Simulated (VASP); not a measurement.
# Nb32H (a cell with a defect) in VASP: single point with PBE+D3(BJ)

Aim: the single point of Nb32H (a cell with a defect) with PBE+D3(BJ).

All numbers are computed with VASP 6.6.1; they aren't measurements. Logs are shortened: lines on timing, memory, paths and dates and some standing lists are left out, and cuts for length are marked.

### 1 The cell of the first run

The cell holds a defect, 33 atoms: a = 9.233 Å, b = 9.233 Å, c = 9.233 Å, α = 60.00°, β = 60.00°, γ = 60.00°.

### 2 Single point, PBE+D3(BJ)

INCAR

```
SYSTEM = Nb32H
ALGO     = Normal         ! electronic algorithm
EDIFF    = 1E-6           ! SCF threshold, eV
ENCUT    = 520            ! plane-wave cutoff, eV
GGA      = PE             ! functional
ISIF     = 2              ! what is computed and relaxed
ISMEAR   = 1              ! smearing method
IVDW     = 12             ! dispersion correction
LASPH    = .True.         ! aspherical terms in the spheres
LCHARG   = .False.        ! write CHGCAR
LREAL    = Auto         
LWAVE    = .False.        ! write WAVECAR
NBANDS   = 230            ! bands
NCORE    = 4            
NELM     = 60             ! most SCF steps
PREC     = Accurate       ! precision mode
SIGMA    = 0.1            ! smearing width, eV
```

KPOINTS

```
k-points
0
Gamma
  4 4 4
  0 0 0
```

POSCAR

```
Nb32H
1.0
    0.0000000000      6.5287317700      6.5287317700
    6.5287317700      0.0000000000      6.5287317700
    6.5287317700      6.5287317700      0.0000000000
Nb H
32 1
Direct
    0.0012318625     -0.0009892427      0.0009884768
    0.1243973606      0.1235365502      0.1274766722
    0.2525418501      0.2481728546      0.2475937222
    0.3879768061      0.3686741292      0.3615879137
   -0.0027525254      0.0047397414      0.5013194929
    0.1262836381      0.1251835776      0.6245424293
    0.2510571820      0.2441979631      0.7558048292
    0.3738438928      0.3749033635      0.8747862068
   -0.0021848807      0.5019522344      0.0028562209
    0.1247471988      0.6238445909      0.1270625030
    0.2504647239      0.7499500933      0.2500487166
    0.3750668715      0.8739444659      0.3754893119
    0.0014420105      0.4993460621      0.5006521351
    0.1182241861      0.6384353266      0.6313333347
    0.2479137690      0.7530711436      0.7522365251
    0.3754153312      0.8725193806      0.8764568988
    0.4976656439     -0.0007766439      0.0007726615
    0.6281227571      0.1216150438      0.1218999383
    0.7532213259      0.2477609828      0.2469326443
    0.8740133920      0.3753096446      0.3760796256
    0.5026290121     -0.0028604330      0.4980405253
    0.6235325854      0.1252086973      0.6251016497
    0.7497930184      0.2508650313      0.7491377609
    0.8760114064      0.3754635029      0.8748127050
    0.5033044113      0.4986820741     -0.0047362185
    0.6245053624      0.6245038307      0.1260544971
    0.7499700053      0.7469753961      0.2530168275
    0.8756614150      0.8729359240      0.3761477093
    0.4991903657      0.4996996530      0.5003014544
    0.6254076816      0.6239168867      0.6246818132
    0.7483096522      0.7524050877      0.7518210539
    0.8716375095      0.8780984886      0.8783838427
    0.2157756743      0.4486855339      0.5513451351
```

Potentials or basis: VASP PAW PBE potentials, release 64 (Nb_sv, H).

Started as:

```bash
$ cat potpaw_PBE.64/Nb_sv/POTCAR potpaw_PBE.64/H/POTCAR > POTCAR
$ mpirun -np 8 vasp_std > vasp.out
```

OUTCAR:

```text
SYSTEM = Nb32H
   EDIFF = 1E-6
   ENCUT = 520
   GGA = PE
   ISIF = 2
   ISMEAR = 1
   IVDW = 12
   LASPH = .True.
   LREAL = Auto
   NELM = 60
   PREC = Accurate
 IVDW          = 12

 ion  position               nearest neighbor table
   1  0.001  0.999  0.001-  18 2.81  32 2.81   2 2.82  16 2.82  28 2.83  10 2.83   6 2.84  24 2.84

   2  0.124  0.124  0.127-  19 2.80   7 2.80   3 2.81  17 2.81  11 2.82   5 2.82   1 2.82   9 2.85

   3  0.253  0.248  0.248-   4 2.79   8 2.81   2 2.81  12 2.82  18 2.83  10 2.83   6 2.84  20 2.85

   4  0.388  0.369  0.362-  33 1.86  19 2.75  25 2.76   3 2.79  21 2.80  29 2.87  11 2.88  13 2.92
                             7 2.97
   5  0.997  0.005  0.501-  14 2.76  20 2.79   6 2.81  22 2.82   2 2.82  32 2.84  12 2.85  28 2.85

   6  0.126  0.125  0.625-  15 2.81   5 2.81  13 2.82   7 2.83  21 2.84   1 2.84  23 2.84   3 2.84

   7  0.251  0.244  0.756-  33 1.92   2 2.80  16 2.80   8 2.81  22 2.81  24 2.83   6 2.83   4 2.97
                            14 2.97
   8  0.374  0.375  0.875-   7 2.81   3 2.81  25 2.82  29 2.82  17 2.83  23 2.83   9 2.84  15 2.85

   9  0.998  0.502  0.003-  14 2.80  10 2.81  20 2.81  26 2.81   8 2.84  32 2.84  24 2.84   2 2.85

  10  0.125  0.624  0.127-   9 2.81  13 2.82  27 2.83  11 2.83  15 2.83   1 2.83   3 2.83  25 2.85
[... 33 lines left out ...]
  27  0.750  0.747  0.253-  30 2.80  20 2.80  32 2.82  18 2.82  10 2.83  28 2.83  26 2.83  12 2.83

  28  0.876  0.873  0.376-  21 2.81  13 2.82  27 2.83  11 2.83  19 2.83   1 2.83  31 2.83   5 2.85

  29  0.499  0.500  0.500-  12 2.82  26 2.82   8 2.82  22 2.82  30 2.83  20 2.83   4 2.87  14 2.87

  30  0.625  0.624  0.625-  25 2.79  27 2.80  23 2.81  21 2.81  29 2.83  13 2.83  15 2.85  31 2.85

  31  0.748  0.752  0.752-  14 2.79  22 2.81  16 2.81  26 2.82  32 2.83  28 2.83  24 2.84  30 2.85

  32  0.872  0.878  0.878-  23 2.81   1 2.81  17 2.82  27 2.82  31 2.83   9 2.84  15 2.84   5 2.84

  33  0.216  0.449  0.551-  14 1.86   4 1.86   7 1.92

  LATTYP: Found a face centered cubic cell.
 ALAT       =    13.0574635400

  Lattice vectors:

 A1 = (   0.0000000000,   6.5287317700,   6.5287317700)
 A2 = (   6.5287317700,   0.0000000000,   6.5287317700)
 A3 = (   6.5287317700,   6.5287317700,   0.0000000000)

Analysis of symmetry for initial positions (statically):
=====================================================================
 Subroutine PRICEL returns:
 Original cell was already a primitive cell.

 Routine SETGRP: Setting up the symmetry group for a
 face centered cubic supercell.

 Subroutine GETGRP returns: Found  1 space group operations
 (whereof  1 operations were pure point group operations)
 out of a pool of 48 trial point group operations.

The static configuration has the point symmetry C_1 .

Analysis of symmetry for dynamics (positions and initial velocities):
=====================================================================
 Subroutine PRICEL returns:
 Original cell was already a primitive cell.

 Routine SETGRP: Setting up the symmetry group for a
 face centered cubic supercell.

 Subroutine GETGRP returns: Found  1 space group operations
 (whereof  1 operations were pure point group operations)
 out of a pool of 48 trial point group operations.

The dynamic configuration has the point symmetry C_1 .

 Subroutine INISYM returns: Found  1 space group operations
 (whereof  1 operations are pure point group operations),
 and found     1 'primitive' translations

----------------------------------------------------------------------------------------

                                     Primitive cell

  volume of cell :     556.5657

  direct lattice vectors                    reciprocal lattice vectors
     0.000000000  6.528731770  6.528731770    -0.076584552  0.076584552  0.076584552
     6.528731770  0.000000000  6.528731770     0.076584552 -0.076584552  0.076584552
     6.528731770  6.528731770  0.000000000     0.076584552  0.076584552 -0.076584552

  length of vectors
     9.233021014  9.233021014  9.233021014     0.132648336  0.132648336  0.132648336

  position of ions in fractional coordinates (direct lattice)
     0.001231862  0.999010757  0.000988477
     0.124397361  0.123536550  0.127476672
     0.252541850  0.248172855  0.247593722
     0.387976806  0.368674129  0.361587914
     0.997247475  0.004739741  0.501319493
     0.126283638  0.125183578  0.624542429
[... 25 lines left out ...]
     0.871637509  0.878098489  0.878383843
     0.215775674  0.448685534  0.551345135

  ion indices of the primitive-cell ions
   primitive index   ion index
                 1           1
                 2           2
                 3           3
                 4           4
                 5           5
                 6           6
[... 25 lines left out ...]
                32          32
                33          33

----------------------------------------------------------------------------------------

 KPOINTS: k-points

Automatic generation of k-mesh.
 Grid dimensions read from file:
 generate k-points for:    4    4    4

 Generating k-lattice:

  Cartesian coordinates                     Fractional coordinates (reciprocal lattice)
    -0.019146138  0.019146138  0.019146138     0.250000000  0.000000000  0.000000000
     0.019146138 -0.019146138  0.019146138     0.000000000  0.250000000  0.000000000
     0.019146138  0.019146138 -0.019146138     0.000000000  0.000000000  0.250000000

  Length of vectors
     0.033162084  0.033162084  0.033162084

  Shift w.r.t. Gamma in fractional coordinates (k-lattice)
     0.000000000  0.000000000  0.000000000

 Subroutine IBZKPT returns following result:
 ===========================================

 Found     36 irreducible k-points:

 Following reciprocal coordinates:
            Coordinates               Weight
  0.000000  0.000000  0.000000      1.000000
  0.250000  0.000000  0.000000      2.000000
  0.000000  0.250000  0.000000      2.000000
  0.000000  0.000000  0.250000      2.000000
  0.250000  0.250000  0.250000      2.000000
  0.500000  0.000000  0.000000      1.000000
[... 16 lines left out ...]
  0.250000  0.500000  0.500000      2.000000
  0.500000  0.000000  0.250000      2.000000
 [... further k-points ...]
   k-points           NKPTS =     36   k-points in BZ     NKDIM =     36   number of bands    NBANDS=    230
   number of dos      NEDOS =    301   number of ions     NIONS =     33
   total plane-waves  NPLWV = 343000
   dimension x,y,z NGX =    70 NGY =   70 NGZ =   70
   dimension x,y,z NGXF=   140 NGYF=  140 NGZF=  140
   ions per type =              32   1
   NGX,Y,Z   is equivalent  to a cutoff of  12.60, 12.60, 12.60 a.u.
   NGXF,Y,Z  is equivalent  to a cutoff of  25.21, 25.21, 25.21 a.u.
 SYSTEM =  Nb32H
   PREC   = accura    normal or accurate (medium, high low for compatibility)
   ISTART =      0    job   : 0-new  1-cont  2-samecut
   ICHARG =      2    charge: 1-file 2-atom 10-const
   ISPIN  =      1    spin polarized calculation?
   LNONCOLLINEAR =      F non collinear calculations
   LSORBIT =      F    spin-orbit coupling
   LASPH  =      T    aspherical Exc in radial PAW
   ENCUT  =  520.0 eV  38.22 Ry    6.18 a.u.  17.17 17.17 17.17*2*pi/ulx,y,z
   NELM   =     60;   NELMIN=  2; NELMDL= -5     # of ELM steps
   EDIFF  = 0.1E-05   stopping-criterion for ELM
   LREAL  =      T    real-space projection
   EDIFFG = 0.1E-04   stopping-criterion for IOM
   NSW    =      0    number of steps for IOM
   IBRION =     -1    ionic relax: 0-MD 1-quasi-New 2-CG
   NFREE  =      0    steps in history (QN), initial steepest desc. (CG)
   ISIF   =      2    stress and relaxation
   ISYM   =      2    0-nonsym 1-usesym 2-fastsym
   POTIM  = 0.5000    time-step for ionic-motion
   TEBEG  =    0.0;   TEEND  =   0.0 temperature during run
   PSTRESS=    0.0 pullay stress
   NELECT =     417.0000    total number of electrons
   NUPDOWN=      -1.0000    fix difference up-down
   EMIN   =  10.00;   EMAX   =-10.00  energy-range for DOS
   EFERMI =   0.00;   METHOD = LEGACY
   ISMEAR =     1;   SIGMA  =   0.10  broadening in eV -4-tet -1-fermi 0-gaus
   EFERMI_NEDOS =   21; number of points for ismear=-14 and -15
   IALGO  =     38    algorithm
   IMIX   =      4    mixing-type and parameters
     AMIX     =   0.40;   BMIX     =  1.00
     AMIX_MAG =   1.60;   BMIX_MAG =  1.00
  volume/ion in A,a.u.               =      16.87       113.81
  Fermi-wavevector in a.u.,A,eV,Ry     =   1.486899  2.809831 30.080679  2.210868
  Thomas-Fermi vector in A             =   2.600127
   LORBIT       =      0    0 simple, 1 ext, 2 COOP (PROOUT), +10 PAW based schemes
   GGA     = PE    functional components
   LHFCALC =     F    Hartree Fock is set to
   AEXX    =    0.0000 exact exchange contribution
   IVDW    =    12    specifies the selected vdW correction
   LEPSILON=     F    determine dielectric tensor
   LRPA    =     F    only Hartree local field effects (RPA)
 non-spin polarized calculation
 Methfessel and Paxton  Order N= 1 SIGMA  =   0.10
  energy-cutoff  :      520.00
  volume of cell :      556.57
 maximum number of plane-waves:     15065
 NGX is ok and might be reduce to    70
   NGX = 35   NGY = 35   NGZ = 35

 number of electron     417.0000006 magnetization

 Free energy of the ion-electron system (eV)
  ---------------------------------------------------
  ext. energy  EPLUGINS =         0.00000000
  ---------------------------------------------------
  free energy    TOTEN  =      -329.87229628 eV

  energy without entropy =     -329.86336353  energy(sigma->0) =     -329.86931870

 E-fermi :  11.7086     XC(G=0): -12.6987

 val. band max:       11.7084160333   @ k =   0.5000   0.2500  -0.2500
 cond. band min:      11.7090405545   @ k =   0.5000   0.2500   0.0000
 fundamental gap:      0.0006245211
 Fermi energy:        11.7086407317

 k-point     1 :       0.0000    0.0000    0.0000
  band No.  band energies     occupation
      1     -42.6276      2.00000
      2     -42.4716      2.00000
      3     -42.4633      2.00000
      4     -42.4632      2.00000
      5     -42.4486      2.00000
      6     -42.4428      2.00000
[... 5341 lines left out ...]
    219      12.2721     -0.00000
    220      12.5701     -0.00000

 [... further k-points ...]

 [bands above 220 left out]

------------------------ aborting loop because EDIFF is reached ----------------------------------------

 Edisp (eV)  -24.64079

 E8    (eV) :   -11.9392

  FORCE on cell =-STRESS in cart. coord.  units (eV):
  Direction    XX          YY          ZZ          XY          YZ          ZX
  --------------------------------------------------------------------------------------
  -------------------------------------------------------------------------------------
  Total       4.51054     2.88836     3.32489     0.00003    -0.35240     0.00029
  in kB      12.98443     8.31469     9.57132     0.00007    -1.01445     0.00082
  external pressure =       10.29 kB  Pullay stress =        0.00 kB

 VOLUME and BASIS-vectors are now :
 -----------------------------------------------------------------------------
  energy-cutoff  :      520.00
  volume of cell :      556.57
      direct lattice vectors                 reciprocal lattice vectors
     0.000000000  6.528731770  6.528731770    -0.076584552  0.076584552  0.076584552
     6.528731770  0.000000000  6.528731770     0.076584552 -0.076584552  0.076584552
     6.528731770  6.528731770  0.000000000     0.076584552  0.076584552 -0.076584552

 POSITION                                       TOTAL-FORCE (eV/Angst)
 -----------------------------------------------------------------------------------
      6.52873      0.01450      6.53032        -0.000016     -0.003645     -0.008538
      1.63880      1.64442      1.61869        -0.000886      0.005362      0.002316
      3.23673      3.26525      3.26903         0.006505      0.008095      0.009022
      4.76768      4.89371      4.93997         0.035688      0.030301      0.030750
      3.30393      9.78374      6.54171        -0.004289      0.007468      0.005781
      4.89476      4.90194      1.64176        -0.003456      0.003139      0.002222
[... 8 lines left out ...]
      9.82775      6.52971      6.53516         0.000916      0.004546      0.008777
     11.41860      8.17314      8.14743         0.001011      0.005405      0.00226
```

It took 22 min on 8 MPI ranks of Intel Xeon 6975P-C (Granite Rapids), shared host; peak memory 0.46 GiB.

What came out:

```
Free energy                : -354.5131 eV
Pressure                   : 1.0 GPa
Largest force              : 0.340 eV/Å
Band gap on the k mesh     : zero (an odd number of electrons rules out a gap without spin polarisation)
Dispersion energy per atom : -0.747 eV
```

Forces in eV/Å, atoms in the order of the input:
```
Nb   0.000 -0.004 -0.009
Nb  -0.001  0.005  0.002
Nb   0.007  0.008  0.009
Nb   0.036  0.030  0.031
Nb  -0.004  0.007  0.006
Nb  -0.003  0.003  0.002
Nb   0.000  0.017  0.016
Nb  -0.002  0.010  0.003
Nb  -0.004  0.006  0.005
Nb   0.000  0.005  0.001
Nb   0.000  0.005  0.015
Nb   0.005  0.002  0.014
Nb   0.000 -0.011 -0.004
Nb  -0.036  0.030  0.031
Nb   0.001  0.005  0.009
Nb   0.001  0.005  0.002
Nb   0.000  0.008  0.010
Nb   0.015  0.002  0.008
Nb  -0.001  0.004  0.009
Nb  -0.007  0.002  0.004
Nb   0.004  0.006  0.006
Nb   0.002  0.010  0.003
Nb   0.000  0.009  0.001
Nb   0.003  0.003  0.002
Nb   0.004  0.008  0.006
Nb  -0.004  0.002  0.013
Nb   0.000  0.002  0.012
Nb   0.000  0.005  0.001
Nb   0.000  0.021  0.033
Nb   0.007  0.002  0.005
Nb  -0.006  0.008  0.009
Nb  -0.015  0.002  0.007
H   -0.001 -0.218 -0.261
```
